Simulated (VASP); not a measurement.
# Shielding tensors and field gradients of RbCl

Aim: NMR shielding tensors and field gradients of RbCl. The cell is of the rock-salt type, one of the forms listed for this formula. The start is a cell from a database of measured crystal structures.

Main program and level: VASP 6.6.1; PBE; plane waves and PAW (Rb_sv, Cl), in the first sound run; inputs show where later runs differ.

The database entry behind the starting cell differs from later determinations by our own check (about 0.5 % short), so it need not match the best structure at ambient conditions.

**1. Starting point**

It takes space group Fm-3m (No. 225, cubic). Conventional cell: a = 6.548 Å, b = 6.548 Å, c = 6.548 Å, α = 90.00°, β = 90.00°, γ = 90.00°. Nearest to Rb lie 6 Cl at 3.27 Å. Cl has 6 Rb at 3.27 Å nearest. Farther neighbours and most contacts between anions are not listed.

**2. Ground state**

Linear response needs an insulator, so the gap is checked first.

INCAR reads:

```
SYSTEM = RbCl
PREC = Accurate
ENCUT = 400
EDIFF = 1E-07
NELM = 100
ISMEAR = 0
SIGMA = 0.01
LREAL = .FALSE.
ALGO = Normal
GGA = PE
NBANDS = 14
LORBIT = 11
LWAVE = .FALSE.
LCHARG = .FALSE.
KPAR = 4
```

POSCAR reads:

```
RbCl
1.0
    0.0000000000      3.2740000000      3.2740000000
    3.2740000000      0.0000000000      3.2740000000
    3.2740000000      3.2740000000      0.0000000000
Rb Cl
1 1
Direct
    0.0000000000      0.0000000000      0.0000000000
    0.5000000000      0.5000000000      0.5000000000
```

KPOINTS reads:

```
Automatic mesh
0
Gamma
5 5 5
0 0 0
```

The projector-augmented-wave data sets are Rb_sv and Cl (PBE family, release 64).

Started as:

```bash
mpirun -np 4 vasp_std
```

The program printed:

```text
[banner, memory and clock lines left out]
running    4 mpi-ranks, on    1 nodes
 distrk:  each k-point on    1 cores,    4 groups
 distr:  one band on    1 cores,    1 groups

 POSCAR found type information on POSCAR RbCl
 POSCAR found :  2 types and       2 ions
 LDA part: xc-table for (Slater+PW92), standard interpolation
 POSCAR, INCAR and KPOINTS ok, starting setup
 FFT: planning ... GRIDC
 FFT: planning ... GRID_SOFT
 FFT: planning ... GRID
 WAVECAR not read
 entering main loop
       N       E                     dE             d eps       ncg     rms          rms(c)
DAV:   1     0.771941786033E+02    0.77194E+02   -0.61257E+03   280   0.817E+02
DAV:   2    -0.240923925873E+01   -0.79603E+02   -0.75313E+02   440   0.171E+02
DAV:   3    -0.689056408353E+01   -0.44813E+01   -0.44658E+01   358   0.410E+01
DAV:   4    -0.701493850766E+01   -0.12437E+00   -0.12435E+00   426   0.629E+00
DAV:   5    -0.701566562102E+01   -0.72711E-03   -0.72711E-03   364   0.466E-01    0.319E+00
DAV:   6    -0.666359007205E+01    0.35208E+00   -0.52638E-01   334   0.371E+00    0.246E+00
DAV:   7    -0.664232980494E+01    0.21260E-01   -0.12732E-01   352   0.195E+00    0.144E+00
DAV:   8    -0.665625110800E+01   -0.13921E-01   -0.17104E-02   352   0.831E-01    0.159E-01
DAV:   9    -0.665756992610E+01   -0.13188E-02   -0.16393E-03   364   0.227E-01    0.102E-01
DAV:  10    -0.665808793831E+01   -0.51801E-03   -0.43843E-04   304   0.140E-01    0.130E-02
DAV:  11    -0.665810678293E+01   -0.18845E-04   -0.24824E-05   348   0.335E-02    0.887E-03
DAV:  12    -0.665811299142E+01   -0.62085E-05   -0.13728E-05   304   0.231E-02    0.399E-03
DAV:  13    -0.665811285481E+01    0.13661E-06   -0.26494E-07   370   0.355E-03    0.176E-03
DAV:  14    -0.665811285766E+01   -0.28431E-08   -0.19695E-07   296   0.285E-03
   1 F= -.66581129E+01 E0= -.66581129E+01  d E =-.703360E-12
```

It took 3.4 s on 4 MPI ranks of Intel Xeon Platinum 8559C (Emerald Rapids), shared host; peak memory 0.59 GiB.

Lines that name or quote the potential files are left out of all logs, and their timing lines are given in words.

OUTCAR, selected parts (step 2):

```text
ion  position               nearest neighbor table
   1  0.000  0.000  0.000-   2 3.27   2 3.27   2 3.27   2 3.27   2 3.27   2 3.27
   2  0.500  0.500  0.500-   1 3.27   1 3.27   1 3.27   1 3.27   1 3.27   1 3.27

  LATTYP: Found a face centered cubic cell.
 ALAT       =     6.5480000000

 Subroutine GETGRP returns: Found 48 space group operations
 (whereof 48 operations were pure point group operations)

The static configuration has the point symmetry O_h .

 Found     10 irreducible k-points:

   k-points           NKPTS =     10   k-points in BZ     NKDIM =     10   number of bands    NBANDS=     14

   dimension x,y,z NGX =    30 NGY =   30 NGZ =   30
   dimension x,y,z NGXF=    60 NGYF=   60 NGZF=   60

   ENCUT  =  400.0 eV  29.40 Ry    5.42 a.u.   7.55  7.55  7.55*2*pi/ulx,y,z

   NELECT =      16.0000    total number of electrons

 k-points in reciprocal lattice and weights: Automatic mesh
   0.00000000  0.00000000  0.00000000       0.008
   0.20000000  0.00000000  0.00000000       0.064
   0.40000000  0.00000000  0.00000000       0.064
   0.20000000  0.20000000  0.00000000       0.048
   0.40000000  0.20000000  0.00000000       0.192
  -0.40000000  0.20000000  0.00000000       0.192
  -0.20000000  0.20000000  0.00000000       0.096
   0.40000000  0.40000000  0.00000000       0.048
  -0.40000000  0.40000000  0.00000000       0.096
  -0.40000000  0.40000000  0.20000000       0.192

 average (electrostatic) potential at core
       1 -37.9845       2 -94.2849

 E-fermi :  -1.7759

 k-point     1 :       0.0000    0.0000    0.0000
  band No.  band energies     occupation
    ...
      4      -9.7554      2.00000
      5      -9.7554      2.00000
      6      -1.8196      2.00000
      7      -1.8196      2.00000
      8      -1.8196      2.00000
      9       3.2266      0.00000
     10       6.1836      0.00000
     11       6.1836      0.00000
     12       6.1836      0.00000
     13       7.1768      0.00000
    ...

 k-point     2 :       0.2000    0.0000    0.0000
  band No.  band energies     occupation
    ...
      4      -9.7598      2.00000
      5      -9.7448      2.00000
      6      -2.1735      2.00000
      7      -1.9474      2.00000
      8      -1.9474      2.00000
      9       4.1007      0.00000
     10       5.9844      0.00000
     11       6.6842      0.00000
     12       6.6842      0.00000
     13       7.7672      0.00000
    ...

 k-point     3 :       0.4000    0.0000    0.0000
  band No.  band energies     occupation
    ...
      4      -9.7667      2.00000
      5      -9.7281      2.00000
      6      -2.6346      2.00000
      7      -2.1403      2.00000
      8      -2.1403      2.00000
      9       5.6753      0.00000
     10       6.1184      0.00000
     11       7.9723      0.00000
     12       7.9723      0.00000
     13       9.1276      0.00000
    ...

  Total        0.5064737      0.5064737      0.5064737      0.0000000     -0.0000000      0.0000000
  in kB       11.5611621     11.5611621     11.5611621      0.0000000     -0.0000000      0.0000000
  external PRESSURE =      11.5611621 kB  Pullay stress =       0.0000000 kB

  energy-cutoff  :      400.00
  volume of cell :       70.19
      direct lattice vectors                 reciprocal lattice vectors
     0.000000000  3.274000000  3.274000000    -0.152718387  0.152718387  0.152718387
     3.274000000  0.000000000  3.274000000     0.152718387 -0.152718387  0.152718387
     3.274000000  3.274000000  0.000000000     0.152718387  0.152718387 -0.152718387

 POSITION                                       TOTAL-FORCE (eV/Angst)
 -----------------------------------------------------------------------------------
      0.00000      0.00000      0.00000         0.000000      0.000000      0.000000
      3.27400      3.27400      3.27400        -0.000000     -0.000000     -0.000000
 -----------------------------------------------------------------------------------
    total drift:                                0.000000      0.000000      0.000000

  FREE ENERGIE OF THE ION-ELECTRON SYSTEM (eV)
  ---------------------------------------------------
  free  energy   TOTEN  =        -6.6581128577 eV

  energy  without entropy=       -6.6581128577  energy(sigma->0) =       -6.65811286

 total charge
# of ion       s       p       d       tot
------------------------------------------
    1        1.940   5.358   0.024   7.321
    2        1.589   3.565   0.000   5.154
--------------------------------------------------
tot          3.529   8.923   0.024  12.475

[... 3 further parts left out ...]
```

The gap is read on the k-mesh alone, so it is an upper bound where the band edges lie off the mesh.

This step gave:

- free energy (TOTEN): -6.658 eV
- Fermi energy: -1.776 eV
- pressure: 1.156 GPa
- gap on the k-mesh: 5.046 eV
- least direct gap on the k-mesh: 5.046 eV

The cell has a gap of 5.05 eV on this mesh. Spin-orbit coupling is left out, which can shift or reorder these edges.

(Continued in part 2 of 3.)

[Lines on the potential files, build, host, timing and source positions are cut from VASP's logs without a mark.]

[Logs are printed without paths, hosts, clocks, repeated set-up lines and the standing remarks that a program may print on its own settings, such as how far it seeks lower states.]

[Hosts, paths, dates, database ids (printed as entryN), source tags and the programs' standing remarks are cut or masked in the printed files.]
